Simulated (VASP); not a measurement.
# ZrTiS4 (P-3m1) in VASP: further runs, part 2 of 2

VASP 6.6.1. Earlier steps stand in the parts before.

## Step 4: Single point, r2SCAN+U

The input, POSCAR:

```
ZrTiS4
1.0
    3.5705440000      0.0000000000      0.0000000000
   -1.7852720000      3.0921820000      0.0000000000
    0.0000000000      0.0000000000     12.2957600000
Zr Ti S
1 1 4
Direct
    0.0000000000      0.0000000000      0.5000000000
    0.0000000000      0.0000000000      0.0000000000
    0.6666666667      0.3333333333      0.8897570000
    0.6666666667      0.3333333333      0.3766410000
    0.3333333333      0.6666666667      0.6233590000
    0.3333333333      0.6666666667      0.1102430000
```

The input, INCAR.step1:

```
  ALGO = Normal
  EDIFF = 1E-4
  ENCUT = 520
  GGA = PE
  ISMEAR = 0
  LASPH = T
  LCHARG = F
  LDAU = T
  LDAUJ = 0 0 0
  LDAUL = -1 2 -1
  LDAUTYPE = 2
  LDAUU = 0 6 0
  LMAXMIX = 4
  LREAL = F
  LWAVE = T
  NBANDS = 33
  NELM = 150
  PREC = Accurate
  SIGMA = 0.01
```

The input, INCAR.step2:

```
  ALGO = Normal
  EDIFF = 1E-6
  ENCUT = 520
  ISIF = 2
  ISMEAR = 0
  ISTART = 1
  LASPH = T
  LCHARG = F
  LDAU = T
  LDAUJ = 0 0 0
  LDAUL = -1 2 -1
  LDAUPRINT = 1
  LDAUTYPE = 2
  LDAUU = 0 6 0
  LMAXMIX = 4
  LMIXTAU = T
  LREAL = F
  LWAVE = F
  METAGGA = R2SCAN
  NBANDS = 33
  NELM = 150
  PREC = Accurate
  SIGMA = 0.01
```

The input, KPOINTS:

```
k-points
0
Gamma
  6 6 2
```

Potentials or basis: VASP PAW PBE potentials, release 64 (Zr_sv, Ti_sv, S).

Launch:

```bash
> cat potpaw_PBE.64/Zr_sv/POTCAR potpaw_PBE.64/Ti_sv/POTCAR potpaw_PBE.64/S/POTCAR > POTCAR
> cp INCAR.step1 INCAR
> mpirun -np 1 vasp_std > vasp.out
> cp INCAR.step2 INCAR
> mpirun -np 1 vasp_std > vasp.out
```

OUTCAR:

```text
EDIFF = 1E-6
   ENCUT = 520
   ISIF = 2
   ISMEAR = 0
   ISTART = 1
   LASPH = T
   LREAL = F
   METAGGA = R2SCAN
   NELM = 150
   PREC = Accurate

 ion  position               nearest neighbor table
   1  0.000  0.000  0.500-   4 2.56   5 2.56   4 2.56   5 2.56   4 2.56   5 2.56
   2  0.000  0.000  0.000-   3 2.47   6 2.47   3 2.47   6 2.47   3 2.47   6 2.47
   3  0.667  0.333  0.890-   2 2.47   2 2.47   2 2.47
   4  0.667  0.333  0.377-   1 2.56   1 2.56   1 2.56
   5  0.333  0.667  0.623-   1 2.56   1 2.56   1 2.56
   6  0.333  0.667  0.110-   2 2.47   2 2.47   2 2.47

  LATTYP: Found a hexagonal cell.
 ALAT       =     3.5705440000
 C/A-ratio  =     3.4436657271

  Lattice vectors:

 A1 = (   3.5705440000,   0.0000000000,   0.0000000000)
 A2 = (  -1.7852720000,   3.0921820000,   0.0000000000)
 A3 = (   0.0000000000,   0.0000000000,  12.2957600000)

Analysis of symmetry for initial positions (statically):
=====================================================================
 Subroutine PRICEL returns:
 Original cell was already a primitive cell.

 Routine SETGRP: Setting up the symmetry group for a
 hexagonal supercell.

 Subroutine GETGRP returns: Found 12 space group operations
 (whereof 12 operations were pure point group operations)
 out of a pool of 24 trial point group operations.

The static configuration has the point symmetry D_3d.

Analysis of symmetry for dynamics (positions and initial velocities):
=====================================================================
 Subroutine PRICEL returns:
 Original cell was already a primitive cell.

 Routine SETGRP: Setting up the symmetry group for a
 hexagonal supercell.

 Subroutine GETGRP returns: Found 12 space group operations
 (whereof 12 operations were pure point group operations)
 out of a pool of 24 trial point group operations.

The dynamic configuration has the point symmetry D_3d.

 Subroutine INISYM returns: Found 12 space group operations
 (whereof 12 operations are pure point group operations),
 and found     1 'primitive' translations

----------------------------------------------------------------------------------------

                                     Primitive cell

  volume of cell :     135.7547

  direct lattice vectors                    reciprocal lattice vectors
     3.570544000  0.000000000  0.000000000     0.280069368  0.161698115  0.000000000
    -1.785272000  3.092182000  0.000000000     0.000000000  0.323396230  0.000000000
     0.000000000  0.000000000 12.295760000     0.000000000  0.000000000  0.081328848

  length of vectors
     3.570544000  3.570544165 12.295760000     0.323396245  0.323396230  0.081328848

  position of ions in fractional coordinates (direct lattice)
[... 94 lines left out ...]
   IMIX   =      4    mixing-type and parameters
     AMIX     =   0.40;   BMIX     =  1.00
     AMIX_MAG =   1.60;   BMIX_MAG =  1.00
  volume/ion in A,a.u.               =      22.63       152.69
  Fermi-wavevector in a.u.,A,eV,Ry     =   1.157631  2.187606 18.233310  1.340111
  Thomas-Fermi vector in A             =   2.294241
   LORBIT       =      0    0 simple, 1 ext, 2 COOP (PROOUT), +10 PAW based schemes
 LDA+U is selected, type is set to LDAUTYPE =  2
   angular momentum for each species LDAUL =    -1    2   -1
   U (eV)           for each species LDAUU =   0.0  6.0  0.0
   J (eV)           for each species LDAUJ =   0.0  0.0  0.0
   METAGGA = R2SCAN    functional components
   LHFCALC =     F    Hartree Fock is set to
   AEXX    =    0.0000 exact exchange contribution
   IVDW    =     0    specifies the selected vdW correction
   LEPSILON=     F    determine dielectric tensor
   LRPA    =     F    only Hartree local field effects (RPA)
 non-spin polarized calculation
 Gauss-broadening in eV      SIGMA  =   0.01
  energy-cutoff  :      520.00
  volume of cell :      135.75
 maximum number of plane-waves:      3706
 NGX is ok and might be reduce to    28
   NGX = 13   NGY = 13   NGZ = 45

atom =   2  type =  2  l = 2

 onsite density matrix

spin component  1

  0.1397  0.0000  0.0000 -0.1127 -0.0000
  0.0000  0.2062 -0.0000 -0.0000 -0.1127
  0.0000 -0.0000  0.0516  0.0000  0.0000
 -0.1127 -0.0000  0.0000  0.2062  0.0000
 -0.0000 -0.1127  0.0000  0.0000  0.1397

spin component  2

  0.1397  0.0000  0.0000 -0.1127 -0.0000
  0.0000  0.2062 -0.0000 -0.0000 -0.1127
  0.0000 -0.0000  0.0516  0.0000  0.0000
 -0.1127 -0.0000  0.0000  0.2062  0.0000
 -0.0000 -0.1127  0.0000  0.0000  0.1397

 occupancies and eigenvectors

  o =  0.0516  v = -0.0000 -0.0000  1.0000 -0.0000 -0.0000  0.0000  0.0000  0.0000  0.0000  0.0000      0.0000  0.0000  0.0000  0.0000  0.0000  0.0000  0.0000  0.0000  0.0000  0.0000
  o =  0.0516  v =  0.0000  0.0000  0.0000  0.0000  0.0000 -0.0000 -0.0000  1.0000 -0.0000 -0.0000      0.0000  0.0000  0.0000  0.0000  0.0000  0.0000  0.0000  0.0000  0.0000  0.0000
  o =  0.0554  v =  0.0000  0.0000  0.0000  0.0000  0.0000 -0.8008 -0.0000 -0.0000 -0.5989 -0.0000      0.0000  0.0000  0.0000  0.0000  0.0000  0.0000  0.0000  0.0000  0.0000  0.0000
  o =  0.0554  v = -0.8008 -0.0000 -0.0000 -0.5989 -0.0000  0.0000  0.0000  0.0000  0.0000  0.0000      0.0000  0.0000  0.0000  0.0000  0.0000  0.0000  0.0000  0.0000  0.0000  0.0000
  o =  0.0554  v =  0.0000  0.0000  0.0000  0.0000  0.0000 -0.0000  0.5989  0.0000 -0.0000  0.8008      0.0000  0.0000  0.0000  0.0000  0.0000  0.0000  0.0000  0.0000  0.0000  0.0000
  o =  0.0554  v = -0.0000  0.5989  0.0000 -0.0000  0.8008  0.0000  0.0000  0.0000  0.0000  0.0000      0.0000  0.0000  0.0000  0.0000  0.0000  0.0000  0.0000  0.0000  0.0000  0.0000
  o =  0.2905  v = -0.5989  0.0000 -0.0000  0.8008 -0.0000  0.0000  0.0000  0.0000  0.0000  0.0000      0.0000  0.0000  0.0000  0.0000  0.0000  0.0000  0.0000  0.0000  0.0000  0.0000
  o =  0.2905  v =  0.0000  0.0000  0.0000  0.0000  0.0000 -0.5989  0.0000 -0.0000  0.8008 -0.0000      0.0000  0.0000  0.0000  0.0000  0.0000  0.0000  0.0000  0.0000  0.0000  0.0000
  o =  0.2905  v =  0.0000  0.8008 -0.0000 -0.0000 -0.5989  0.0000  0.0000  0.0000  0.0000  0.0000      0.0000  0.0000  0.0000  0.0000  0.0000  0.0000  0.0000  0.0000  0.0000  0.0000
  o =  0.2905  v =  0.0000  0.0000  0.0000  0.0000  0.0000  0.0000  0.8008 -0.0000 -0.0000 -0.5989      0.0000  0.0000  0.0000  0.0000  0.0000  0.0000  0.0000  0.0000  0.0000  0.0000

 number of electron      47.9999997 magnetization

 Free energy of the ion-electron system (eV)
  ---------------------------------------------------
  ext. energy  EPLUGINS =         0.00000000
  ---------------------------------------------------
  free energy    TOTEN  =       -73.77631671 eV

  energy without entropy =      -73.77631671  energy(sigma->0) =      -73.77631671

 E-fermi :   4.0741     XC(G=0):  -9.8906

 val. band max:        3.9480225967   @ k =   0.0000   0.0000   0.0000
 cond. band min:       4.9932192880   @ k =   0.5000   0.0000   0.0000
 fundamental gap:      1.0451966913
 Fermi energy:         4.0740695966

 k-point     1 :       0.0000    0.0000    0.0000
  band No.  band energies     occupation
      1     -57.6080      2.00000
      2     -46.6167      2.00000
      3     -32.7109      2.00000
      4     -32.6574      2.00000
      5     -32.6573      2.00000
      6     -23.9865      2.00000
[... 493 lines left out ...]
     32       7.4947      0.00000
     33       9.6342      0.00000

------------------------ aborting loop because EDIFF is reached ----------------------------------------

  FORCE on cell =-STRESS in cart. coord.  units (eV):
  Direction    XX          YY          ZZ          XY          YZ          ZX
  --------------------------------------------------------------------------------------
  -------------------------------------------------------------------------------------
  Total        1.3444408      1.3444410     -0.3781286      0.0000000      0.0000000     -0.0000000
  in kB       15.8670966     15.8670985     -4.4626757      0.0000000      0.0000000     -0.0000000
  external PRESSURE =       9.0905065 kB  Pullay stress =       0.0000000 kB

 VOLUME and BASIS-vectors are now :
 -----------------------------------------------------------------------------
  energy-cutoff  :      520.00
  volume of cell :      135.75
      direct lattice vectors                 reciprocal lattice vectors
     3.570544000  0.000000000  0.000000000     0.280069368  0.161698115  0.000000000
    -1.785272000  3.092182000  0.000000000     0.000000000  0.323396230  0.000000000
     0.000000000  0.000000000 12.295760000     0.000000000  0.000000000  0.081328848

 POSITION                                       TOTAL-FORCE (eV/Angst)
 -----------------------------------------------------------------------------------
      0.00000      0.00000      6.14788        -0.000000      0.000000     -0.000000
      0.00000      0.00000      0.00000        -0.000000      0.000000     -0.000000
      1.78527      1.03073     10.94024         0.000000      0.000000     -0.273637
      1.78527      1.03073      4.63109        -0.000000     -0.000000      0.324430
     -0.00000      2.06145      7.66467         0.000000      0.000000     -0.324430
     -0.00000      2.06145      1.35552        -0.000000      0.000000      0.273637
 -----------------------------------------------------------------------------------
    total drift:                                0.000000      0.000000      0.000000

  FREE ENERGIE OF THE ION-ELECTRON SYSTEM (eV)
  ---------------------------------------------------
  free  energy   TOTEN  =       -73.7763167105 eV

  energy  without entropy=      -73.7763167105  energy(sigma->0) =      -73.77631671
```

It took 8 min on 1 thread of Intel Xeon 8259CL, shared host; peak memory 0.32 GiB.

Results:

- Free energy: -73.7763 eV
- Pressure: 0.9 GPa
- Largest force: 0.324 eV/Å
- Band gap on the k mesh: 1.05 eV (least direct gap 1.67 eV)

Forces on the atoms (eV/Å):
```
Zr   0.000  0.000  0.000
Ti   0.000  0.000  0.000
S    0.000  0.000 -0.274
S    0.000  0.000  0.324
S    0.000  0.000 -0.324
S    0.000  0.000  0.274
```

Stress tensor (GPa, compression positive):
```
 1.59  0.00  0.00
 0.00  1.59  0.00
 0.00  0.00 -0.45
```

Eigenvalues of the final occupation matrices:
| site | spin | trace | eigenvalues |
| --- | --- | --- | --- |
| site 2 d | 1 | 0.74 | 0.05 0.06 0.06 0.29 0.29 |
| site 2 d | 2 | 0.74 | 0.05 0.06 0.06 0.29 0.29 |

Caveat: the PAW data sets were made with another functional, which shifts forces and pressure a little.

## Step 5: The runs side by side

```csv
U,gap on the mesh (eV),pressure (GPa),largest force (eV/Å)
Ti d U = 2.0 eV,0.91,-0.5,0.32
Ti d U = 4.0 eV,1.02,0.2,0.32
Ti d U = 6.0 eV,1.05,0.9,0.32
```

Alike in all rows: task single point; level r2SCAN+U; potentials or basis VASP PAW PBE potentials, release 64 (Zr_sv, Ti_sv, S); no spin polarisation; cell as given; k mesh 6 × 6 × 2; cutoff (eV) 520; smearing gaussian 0.01 eV.

Caveats: the PAW data sets were made with another functional, which shifts forces and pressure a little.

Total energies depend on the potentials used, so only differences within one code and one set of settings carry meaning.
